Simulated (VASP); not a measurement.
# Sr3Cr2O8: magnetic orders

Wanted: the lowest of several collinear orders of Sr3Cr2O8. The start is a cell from a database of measured crystal structures.

Main program and level: VASP 6.6.1; PBE, DFT+U (Cr d 3.5 eV), spin-polarised, from parallel moments; plane waves and PAW (Sr_sv, Cr_pv, O), in the first sound run; inputs show where later runs differ.

### Step 1. The starting structure

It takes space group R-3m (No. 166, trigonal). The conventional cell has a = 5.562 Å, b = 5.562 Å, c = 20.221 Å, α = 90.00°, β = 90.00°, γ = 120.00°. Nearest to Sr lie 6 O at 2.61 Å. Sr has 10 O at 2.43 to 2.84 Å nearest. Nearest to Cr lie 4 O at 1.66 to 1.75 Å. Nearest to O lie 1 Cr at 1.66 Å and 1 Sr at 2.43 Å. O has 1 Cr at 1.75 Å and 4 Sr at 2.57 to 2.84 Å nearest. Farther neighbours and most contacts between anions are not listed.

### Step 2. Magnetic order, start order ferro

Each run starts from other signs of the moments at the same geometry and cutoff; gentle mixing helps it keep them. Any wave vector in a name is a fraction of the reciprocal vectors of the first cell as typed.

INCAR

```
SYSTEM = Sr3Cr2O8
PREC = Normal
ENCUT = 480
EDIFF = 1E-06
NELM = 150
ISMEAR = -1
SIGMA = 0.1
LREAL = .FALSE.
ALGO = Normal
GGA = PE
NBANDS = 62
ISPIN = 2
MAGMOM = 0 0 0 3 3 0 0 0 0 0 0 0 0
LDAU = .TRUE.
LDAUTYPE = 2
LDAUL = -1 2 -1
LDAUU = 0 3.5 0
LDAUJ = 0 0 0
LDAUPRINT = 1
LASPH = .TRUE.
LMAXMIX = 4
LORBIT = 11
LWAVE = .FALSE.
LCHARG = .TRUE.
KPAR = 4
AMIX = 0.2
BMIX = 1E-04
AMIX_MAG = 0.8
BMIX_MAG = 1E-04
```

POSCAR

```
Sr3Cr2O8
1.0
    2.7810000000      1.6056110986      6.7403300000
   -2.7810000000      1.6056110986      6.7403300000
    0.0000000000     -3.2112221972      6.7403300000
Sr Cr O
3 2 8
Direct
    0.0000000000      0.0000000000      0.0000000000
    0.2030000000      0.2030000000      0.2030000000
    0.7970000000      0.7970000000      0.7970000000
    0.4050000000      0.4050000000      0.4050000000
    0.5950000000      0.5950000000      0.5950000000
    0.3230000000      0.3230000000      0.3230000000
    0.6770000000      0.6770000000      0.6770000000
    0.7330000000      0.2250000000      0.7330000000
    0.7330000000      0.7330000000      0.2250000000
    0.2250000000      0.7330000000      0.7330000000
    0.2670000000      0.7750000000      0.2670000000
    0.7750000000      0.2670000000      0.2670000000
    0.2670000000      0.2670000000      0.7750000000
```

KPOINTS

```
Automatic mesh
0
Gamma
6 6 6
0 0 0
```

Potentials, in the order of the species: Sr_sv, Cr_pv and O (PBE family, release 64).

Command:

```console
$ mpirun -np 4 vasp_std
```

The program printed:

```text
[banner, memory and clock lines left out]
running    4 mpi-ranks, on    1 nodes
 distrk:  each k-point on    1 cores,    4 groups
 distr:  one band on    1 cores,    1 groups

 POSCAR found type information on POSCAR SrCrO
 POSCAR found :  3 types and      13 ions
 LDA part: xc-table for (Slater+PW92), standard interpolation
 POSCAR, INCAR and KPOINTS ok, starting setup
 FFT: planning ... GRIDC
 FFT: planning ... GRID_SOFT
 FFT: planning ... GRID
 WAVECAR not read
 entering main loop
       N       E                     dE             d eps       ncg     rms          rms(c)
DAV:   1     0.101514818928E+04    0.10151E+04   -0.53115E+04  8056   0.158E+03
DAV:   2    -0.117285449344E+02   -0.10269E+04   -0.98736E+03  9632   0.431E+02
DAV:   3    -0.112058557195E+03   -0.10033E+03   -0.99544E+02 10780   0.139E+02
DAV:   4    -0.115118863545E+03   -0.30603E+01   -0.30405E+01 10616   0.230E+01
DAV:   5    -0.115280575582E+03   -0.16171E+00   -0.16134E+00 13546   0.424E+00    0.649E+01
DAV:   6    -0.873048732277E+02    0.27976E+02   -0.83311E+01 10810   0.581E+01    0.269E+01
DAV:   7    -0.885447711219E+02   -0.12399E+01   -0.24986E+01 10654   0.238E+01    0.294E+01
DAV:   8    -0.882027601530E+02    0.34201E+00   -0.17683E+00 11188   0.980E+00    0.193E+01
DAV:   9    -0.888438289684E+02   -0.64107E+00   -0.19447E+00 10278   0.140E+01    0.872E+00
DAV:  10    -0.882100681179E+02    0.63376E+00   -0.78121E-01 10490   0.994E+00    0.967E-01
DAV:  11    -0.882064059519E+02    0.36622E-02   -0.76014E-02  9824   0.134E+00    0.714E-01
DAV:  12    -0.882058821705E+02    0.52378E-03   -0.75304E-03 11072   0.366E-01    0.677E-01
DAV:  13    -0.882063175814E+02   -0.43541E-03   -0.78885E-04 12160   0.146E-01    0.538E-01
DAV:  14    -0.882060218872E+02    0.29569E-03   -0.26882E-03 12774   0.298E-01    0.155E-01
DAV:  15    -0.882060448331E+02   -0.22946E-04   -0.36332E-04 10674   0.857E-02    0.648E-02
DAV:  16    -0.882060421426E+02    0.26906E-05   -0.26367E-05 11628   0.264E-02    0.499E-02
DAV:  17    -0.882060407044E+02    0.14381E-05   -0.20131E-05 10632   0.366E-02    0.219E-02
DAV:  18    -0.882060427337E+02   -0.20293E-05   -0.62271E-06  7584   0.152E-02    0.116E-02
DAV:  19    -0.882060427827E+02   -0.49064E-07   -0.99502E-07  5168   0.495E-03
   1 F= -.88206043E+02 E0= -.88110330E+02  d E =-.191426E+00  mag=     2.0000
```

Run time: 4.1 min. Hardware: 4 MPI ranks of AMD EPYC 7R43, shared host; peak memory 2.3 GiB; 16 min of CPU time.

Lines that name or quote the potential files are left out of all logs, and their timing lines are given in words.

From OUTCAR (step 2):

```text
ion  position               nearest neighbor table
   1  0.000  0.000  0.000-   9 2.61  13 2.61  10 2.61  11 2.61  12 2.61   8 2.61   7 3.22   6 3.22
                             7 3.22   7 3.22   6 3.22   6 3.22   4 3.52   5 3.52   4 3.52   5 3.52
   2  0.203  0.203  0.203-   6 2.43  13 2.57  12 2.57  11 2.57   8 2.84  10 2.84   8 2.84  10 2.84
                             9 2.84   9 2.84   5 3.42   5 3.42   5 3.42   3 3.53   3 3.53   3 3.53
   3  0.797  0.797  0.797-   7 2.43   9 2.57   8 2.57  10 2.57  11 2.84  12 2.84  12 2.84  11 2.84
                            13 2.84  13 2.84   4 3.42   4 3.42   4 3.42   2 3.53   2 3.53   2 3.53
   4  0.405  0.405  0.405-   6 1.66  13 1.75  12 1.75  11 1.75   3 3.42   3 3.42   3 3.42   1 3.52
                             1 3.52   1 3.52   2 4.08
   5  0.595  0.595  0.595-   7 1.66   9 1.75   8 1.75  10 1.75   2 3.42   2 3.42   2 3.42   1 3.52
                             1 3.52   1 3.52   3 4.08
   6  0.323  0.323  0.323-   4 1.66   2 2.43   1 3.22   1 3.22   1 3.22
   7  0.677  0.677  0.677-   5 1.66   3 2.43   1 3.22   1 3.22   1 3.22
   8  0.733  0.225  0.733-   5 1.75   3 2.57   1 2.61   2 2.84   2 2.84
   9  0.733  0.733  0.225-   5 1.75   3 2.57   1 2.61   2 2.84   2 2.84
  10  0.225  0.733  0.733-   5 1.75   3 2.57   1 2.61   2 2.84   2 2.84
  11  0.267  0.775  0.267-   4 1.75   2 2.57   1 2.61   3 2.84   3 2.84
  12  0.775  0.267  0.267-   4 1.75   2 2.57   1 2.61   3 2.84   3 2.84
  13  0.267  0.267  0.775-   4 1.75   2 2.57   1 2.61   3 2.84   3 2.84

  LATTYP: Found a trigonal (rhomboedric) cell.
 ALAT       =     7.4661902272
 COS(alpha) =     0.7225186035

 Subroutine GETGRP returns: Found 12 space group operations
 (whereof 12 operations were pure point group operations)

The static configuration has the point symmetry D_3d.

 Found     32 irreducible k-points:

   k-points           NKPTS =     32   k-points in BZ     NKDIM =     32   number of bands    NBANDS=     62

   dimension x,y,z NGX =    40 NGY =   40 NGZ =   40
   dimension x,y,z NGXF=    80 NGYF=   80 NGZF=   80

   ENCUT  =  480.0 eV  35.28 Ry    5.94 a.u.  13.34 13.34 13.34*2*pi/ulx,y,z

   NELECT =     102.0000    total number of electrons

 k-points in reciprocal lattice and weights: Automatic mesh
   0.00000000  0.00000000  0.00000000       0.005
   0.16666667 -0.00000000  0.00000000       0.028
   0.33333333  0.00000000  0.00000000       0.028
   0.50000000  0.00000000  0.00000000       0.014
   0.16666667  0.16666667  0.00000000       0.028
   0.33333333  0.16666667  0.00000000       0.056
   0.50000000  0.16666667  0.00000000       0.056
  -0.33333333  0.16666667 -0.00000000       0.056
  -0.16666667  0.16666667  0.00000000       0.028
[...]
-0.33333333  0.50000000  0.33333333       0.028
   0.50000000  0.50000000  0.50000000       0.005

atom =   4  type =  2  l = 2

 onsite density matrix

spin component  1

  0.5755  0.0000 -0.0000 -0.1324  0.0000
  0.0000  0.5917  0.0000 -0.0000 -0.1324
 -0.0000  0.0000  0.4690 -0.0000 -0.0000
 -0.1324 -0.0000 -0.0000  0.5917 -0.0000
  0.0000 -0.1324 -0.0000 -0.0000  0.5755

spin component  2

  0.3028 -0.0000  0.0000  0.0943 -0.0000
 -0.0000  0.2883 -0.0000  0.0000  0.0943
  0.0000 -0.0000  0.4144  0.0000 -0.0000
  0.0943  0.0000  0.0000  0.2883  0.0000
 -0.0000  0.0943 -0.0000  0.0000  0.3028

 occupancies and eigenvectors

  o =  0.2009  v =  0.0000  0.0000  0.0000  0.0000  0.0000  0.0000 -0.7338  0.0000 -0.0000  0.6794      0.0000  0.0000  0.0000  0.0000  0.0000  0.0000  0.0000  0.0000  0.0000  0.0000
  o =  0.2009  v =  0.0000  0.0000  0.0000  0.0000  0.0000  0.6794  0.0000 -0.0000 -0.7338  0.0000      0.0000  0.0000  0.0000  0.0000  0.0000  0.0000  0.0000  0.0000  0.0000  0.0000
  o =  0.3901  v =  0.0000  0.0000  0.0000  0.0000  0.0000  0.0000  0.6794  0.0000  0.0000  0.7338      0.0000  0.0000  0.0000  0.0000  0.0000  0.0000  0.0000  0.0000  0.0000  0.0000
  o =  0.3901  v =  0.0000  0.0000  0.0000  0.0000  0.0000 -0.7338  0.0000 -0.0000 -0.6794  0.0000      0.0000  0.0000  0.0000  0.0000  0.0000  0.0000  0.0000  0.0000  0.0000  0.0000
  o =  0.4144  v =  0.0000  0.0000  0.0000  0.0000  0.0000  0.0000 -0.0000  1.0000  0.0000 -0.0000      0.0000  0.0000  0.0000  0.0000  0.0000  0.0000  0.0000  0.0000  0.0000  0.0000
  o =  0.4509  v =  0.0000 -0.6851 -0.0000 -0.0000 -0.7284  0.0000  0.0000  0.0000  0.0000  0.0000      0.0000  0.0000  0.0000  0.0000  0.0000  0.0000  0.0000  0.0000  0.0000  0.0000
  o =  0.4509  v = -0.7284  0.0000 -0.0000 -0.6851  0.0000  0.0000  0.0000  0.0000  0.0000  0.0000      0.0000  0.0000  0.0000  0.0000  0.0000  0.0000  0.0000  0.0000  0.0000  0.0000
  o =  0.4690  v =  0.0000  0.0000 -1.0000 -0.0000  0.0000  0.0000  0.0000  0.0000  0.0000  0.0000      0.0000  0.0000  0.0000  0.0000  0.0000  0.0000  0.0000  0.0000  0.0000  0.0000
  o =  0.7162  v =  0.0000  0.7284  0.0000 -0.0000 -0.6851  0.0000  0.0000  0.0000  0.0000  0.0000      0.0000  0.0000  0.0000  0.0000  0.0000  0.0000  0.0000  0.0000  0.0000  0.0000
  o =  0.7162  v = -0.6851  0.0000  0.0000  0.7284 -0.0000  0.0000  0.0000  0.0000  0.0000  0.0000      0.0000  0.0000  0.0000  0.0000  0.0000  0.0000  0.0000  0.0000  0.0000  0.0000

atom =   5  type =  2  l = 2

 onsite density matrix

spin component  1

  0.5755  0.0000  0.0000 -0.1324  0.0000
  0.0000  0.5917  0.0000  0.0000 -0.1324
  0.0000  0.0000  0.4690  0.0000 -0.0000
 -0.1324  0.0000  0.0000  0.5917 -0.0000
  0.0000 -0.1324 -0.0000 -0.0000  0.5755

spin component  2

  0.3028 -0.0000  0.0000  0.0943 -0.0000
 -0.0000  0.2883 -0.0000  0.0000  0.0943
  0.0000 -0.0000  0.4144 -0.0000 -0.0000
  0.0943  0.0000 -0.0000  0.2883  0.0000
 -0.0000  0.0943 -0.0000  0.0000  0.3028

 occupancies and eigenvectors

  o =  0.2009  v =  0.0000  0.0000  0.0000  0.0000  0.0000  0.0000  0.7338 -0.0000 -0.0000 -0.6794      0.0000  0.0000  0.0000  0.0000  0.0000  0.0000  0.0000  0.0000  0.0000  0.0000
  o =  0.2009  v =  0.0000  0.0000  0.0000  0.0000  0.0000  0.6794  0.0000 -0.0000 -0.7338  0.0000      0.0000  0.0000  0.0000  0.0000  0.0000  0.0000  0.0000  0.0000  0.0000  0.0000
  o =  0.3901  v =  0.0000  0.0000  0.0000  0.0000  0.0000  0.0000 -0.6794 -0.0000 -0.0000 -0.7338      0.0000  0.0000  0.0000  0.0000  0.0000  0.0000  0.0000  0.0000  0.0000  0.0000
  o =  0.3901  v =  0.0000  0.0000  0.0000  0.0000  0.0000 -0.7338  0.0000 -0.0000 -0.6794  0.0000      0.0000  0.0000  0.0000  0.0000  0.0000  0.0000  0.0000  0.0000  0.0000  0.0000
  o =  0.4144  v =  0.0000  0.0000  0.0000  0.0000  0.0000  0.0000  0.0000 -1.0000 -0.0000  0.0000      0.0000  0.0000  0.0000  0.0000  0.0000  0.0000  0.0000  0.0000  0.0000  0.0000
  o =  0.4509  v =  0.0000  0.6851  0.0000  0.0000  0.7284  0.0000  0.0000  0.0000  0.0000  0.0000      0.0000  0.0000  0.0000  0.0000  0.0000  0.0000  0.0000  0.0000  0.0000  0.0000
  o =  0.4509  v = -0.7284  0.0000  0.0000 -0.6851  0.0000  0.0000  0.0000  0.0000  0.0000  0.0000      0.0000  0.0000  0.0000  0.0000  0.0000  0.0000  0.0000  0.0000  0.0000  0.0000
  o =  0.4690  v =  0.0000  0.0000 -1.0000  0.0000  0.0000  0.0000  0.0000  0.0000  0.0000  0.0000      0.0000  0.0000  0.0000  0.0000  0.0000  0.0000  0.0000  0.0000  0.0000  0.0000
  o =  0.7162  v =  0.0000  0.7284  0.0000  0.0000 -0.6851  0.0000  0.0000  0.0000  0.0000  0.0000      0.0000  0.0000  0.0000  0.0000  0.0000  0.0000  0.0000  0.0000  0.0000  0.0000
  o =  0.7162  v = -0.6851  0.0000 -0.0000  0.7284 -0.0000  0.0000  0.0000  0.0000  0.0000  0.0000      0.0000  0.0000  0.0000  0.0000  0.0000  0.0000  0.0000  0.0000  0.0000  0.0000

 average (electrostatic) potential at core
       1 -36.5777       2 -36.3713       3 -36.3713       4 -74.5805       5 -74.5805
       6 -72.0448       7 -72.0448       8 -71.6616       9 -71.6616      10 -71.6616
      11 -71.6616      12 -71.6616      13 -71.6616

 E-fermi :   3.5324

 spin component 1
 k-point     1 :       0.0000    0.0000    0.0000
  band No.  band energies     occupation
    ...
     50       1.8323      1.00000
     51       3.3873      0.81018
     52       3.3873      0.81018
     53       3.5170      0.53832
     54       3.5170      0.53832
     55       5.6957      0.00000
     56       5.9728      0.00000
     57       5.9728      0.00000
     58       6.0816      0.00000
     59       6.1245      0.00000
    ...

 k-point     2 :       0.1667   -0.0000    0.0000
  band No.  band energies     occupation
    ...
     48       1.3475      1.00000
     49       1.3775      1.00000
     50       1.6752      1.00000
     51       3.3184      0.89470
     52       3.4600      0.67347
     53       3.5452      0.46797
     54       3.6271      0.27947
     55       5.7123      0.00000
     56       5.7967      0.00000
     57       5.9042      0.00000
    ...

 k-point     3 :       0.3333    0.0000    0.0000
  band No.  band energies     occupation
    ...
     47       1.2376      1.00000
     48       1.2492      1.00000
     49       1.3279      1.00000
     50       1.4370      1.00000
     51       3.1770      0.97217
     52       3.5888      0.36247
     53       3.6174      0.29938
     54       3.7955      0.06712
     55       5.4733      0.00000
     56       5.6430      0.00000
    ...

 k-point     4 :       0.5000    0.0000    0.0000
  band No.  band energies     occupation
    ...
     47       1.0840      1.00000
     48       1.1490      1.00000
     49       1.2267      1.00000
     50       1.4641      1.00000
     51       3.1059      0.98614
     52       3.6481      0.23912
     53       3.6645      0.21061
     54       3.8645      0.03484
     55       5.3542      0.00000
     56       5.4835      0.00000
    ...

 k-point     5 :       0.1667    0.1667    0.0000
  band No.  band energies     occupation
    ...
     48       1.3447      1.00000
     49       1.3998      1.00000
     50       1.6747      1.00000
     51       3.3562      0.85343
     52       3.4344      0.72697
     53       3.5353      0.49261
     54       3.6167      0.30074
     55       5.6884      0.00000
     56       5.7771      0.00000
     57       5.9192      0.00000
    ...

 k-point     6 :       0.3333    0.1667    0.0000
  band No.  band energies     occupation
    ...
     48       1.3235      1.00000
     49       1.3968      1.00000
     50       1.4643      1.00000
     51       3.2743      0.92963
     52       3.5094      0.55728
     53       3.5869      0.36697
     54       3.7279      0.12394
     55       5.5526      0.00000
     56       5.6457      0.00000
     57       5.7795      0.00000
    ...

  Total        0.2382356      0.2382356      5.9025298      0.0000000      0.0000000      0.0000000
  in kB        2.1137009      2.1137009     52.3690880      0.0000000      0.0000000      0.0000000
  external PRESSURE =      18.8654966 kB  Pullay stress =       0.0000000 kB

  energy-cutoff  :      480.00
  volume of cell :      180.58
      direct lattice vectors                 reciprocal lattice vectors
     2.781000000  1.605611099  6.740330000     0.179791442  0.103802637  0.049453563
    -2.781000000  1.605611099  6.740330000    -0.179791442  0.103802637  0.049453563
     0.000000000 -3.211222197  6.740330000     0.000000000 -0.207605275  0.049453563

 POSITION                                       TOTAL-FORCE (eV/Angst)
 -----------------------------------------------------------------------------------
      0.00000      0.00000      0.00000        -0.000000     -0.000000      0.000000
      0.00000      0.00000      4.10486        -0.000000     -0.000000     -0.047817
      0.00000      0.00000     16.11613        -0.000000     -0.000000      0.047817
      0.00000      0.00000      8.18950        -0.000000     -0.000000      2.312347
      0.00000      0.00000     12.03149        -0.000000     -0.000000     -2.312347
      0.00000      0.00000      6.53138        -0.000000     -0.000000     -1.138556
      0.00000      0.00000     13.68961        -0.000000     -0.000000      1.138556
      1.41275     -0.81565     11.39790        -0.690985      0.398941      0.489328
      0.00000      1.63130     11.39790        -0.000000     -0.797881      0.489328
     -1.41275     -0.81565     11.39790         0.690985      0.398941      0.489328
     -1.41275      0.81565      8.82309         0.690985     -0.398941     -0.489328
      1.41275      0.81565      8.82309        -0.690985     -0.398941     -0.489328
      0.00000     -1.63130      8.82309        -0.000000      0.797881     -0.489328
 -----------------------------------------------------------------------------------
    total drift:                                0.000000     -0.000000      0.000000

  FREE ENERGIE OF THE ION-ELECTRON SYSTEM (eV)
  ---------------------------------------------------
  free  energy   TOTEN  =       -88.2060427827 eV

  energy  without entropy=      -88.0146171597  energy(sigma->0) =      -88.11032997

 total charge
# of ion       s       p       d       tot
------------------------------------------
    1        1.996   5.785   0.176   7.957
    2        1.999   5.796   0.201   7.996
    3        1.999   5.796   0.201   7.996
    4        0.494   6.577   4.346  11.418
    5        0.494   6.577   4.346  11.418
    6        1.587   3.433   0.000   5.020
    7        1.587   3.433   0.000   5.020
    8        1.580   3.420   0.000   5.000
    9        1.580   3.420   0.000   5.000
   10        1.580   3.420   0.000   5.000
   11        1.580   3.420   0.000   5.000
   12        1.580   3.420   0.000   5.000
   13        1.580   3.420   0.000   5.000
--------------------------------------------------
tot         19.638  57.914   9.271  86.823

 magnetization (x)
# of ion       s       p       d       tot
------------------------------------------
    1        0.001  -0.001   0.000  -0.000
    2        0.001  -0.001   0.003   0.004
    3        0.001  -0.001   0.003   0.004
    4        0.009   0.009   1.206   1.223
    5        0.009   0.009   1.206   1.223
    6       -0.001  -0.050   0.000  -0.051
    7       -0.001  -0.050   0.000  -0.051
    8       -0.001  -0.060   0.000  -0.061
    9       -0.001  -0.060   0.000  -0.061
   10       -0.001  -0.060   0.000  -0.061
   11       -0.001  -0.060   0.000  -0.061
   12       -0.001  -0.060   0.000  -0.061
   13       -0.001  -0.060   0.000  -0.061
--------------------------------------------------
tot          0.013  -0.447   2.419   1.985

[... 6 further parts left out ...]
```

The magnetic state follows from one typed start and may not be the lowest.

This step gave:

```yaml
electronic_cycles: 19
electrons: 102
free_energy_toten: -88.2060 eV
energy_at_zero_smearing: -88.1103 eV
fermi_energy: 3.532 eV
moment_of_the_cell_from_the_last_line_of_the_log: 2 μB
metallic: yes
```

Spin moment in the PAW sphere by atom:

```csv
atom,spin moment in the PAW sphere (μB)
Sr1,0.00
Sr2,0.00
Sr3,0.00
Cr4,1.22
Cr5,1.22
O6,-0.05
O7,-0.05
O8,-0.06
O9,-0.06
O10,-0.06
O11,-0.06
O12,-0.06
O13,-0.06
```

Force by atom:

```csv
atom,x (eV/Å),y (eV/Å),z (eV/Å),size
Sr1,0.00,0.00,0.00,0.00
Sr2,0.00,0.00,-0.05,0.05
Sr3,0.00,0.00,0.05,0.05
Cr4,0.00,0.00,2.31,2.31
Cr5,0.00,0.00,-2.31,2.31
O6,0.00,0.00,-1.14,1.14
O7,0.00,0.00,1.14,1.14
O8,-0.69,0.40,0.49,0.94
O9,0.00,-0.80,0.49,0.94
O10,0.69,0.40,0.49,0.94
O11,0.69,-0.40,-0.49,0.94
O12,-0.69,-0.40,-0.49,0.94
O13,0.00,0.80,-0.49,0.94
```

(Continued in part 2 of 3.)

[Lines on the potential files, build, host, timing and source positions are cut from VASP's logs without a mark.]

[Logs are printed without paths, hosts, clocks, repeated set-up lines and the standing remarks that a program may print on its own settings, such as how far it seeks lower states.]

[Hosts, paths, dates, database ids (printed as entryN), source tags and the programs' standing remarks are cut or masked in the printed files.]

[Runs that stopped without an error message from VASP are left out.]

[In band tables of VASP the shares of atoms and orbitals are scaled to a sum of 1 inside the atoms' spheres.]
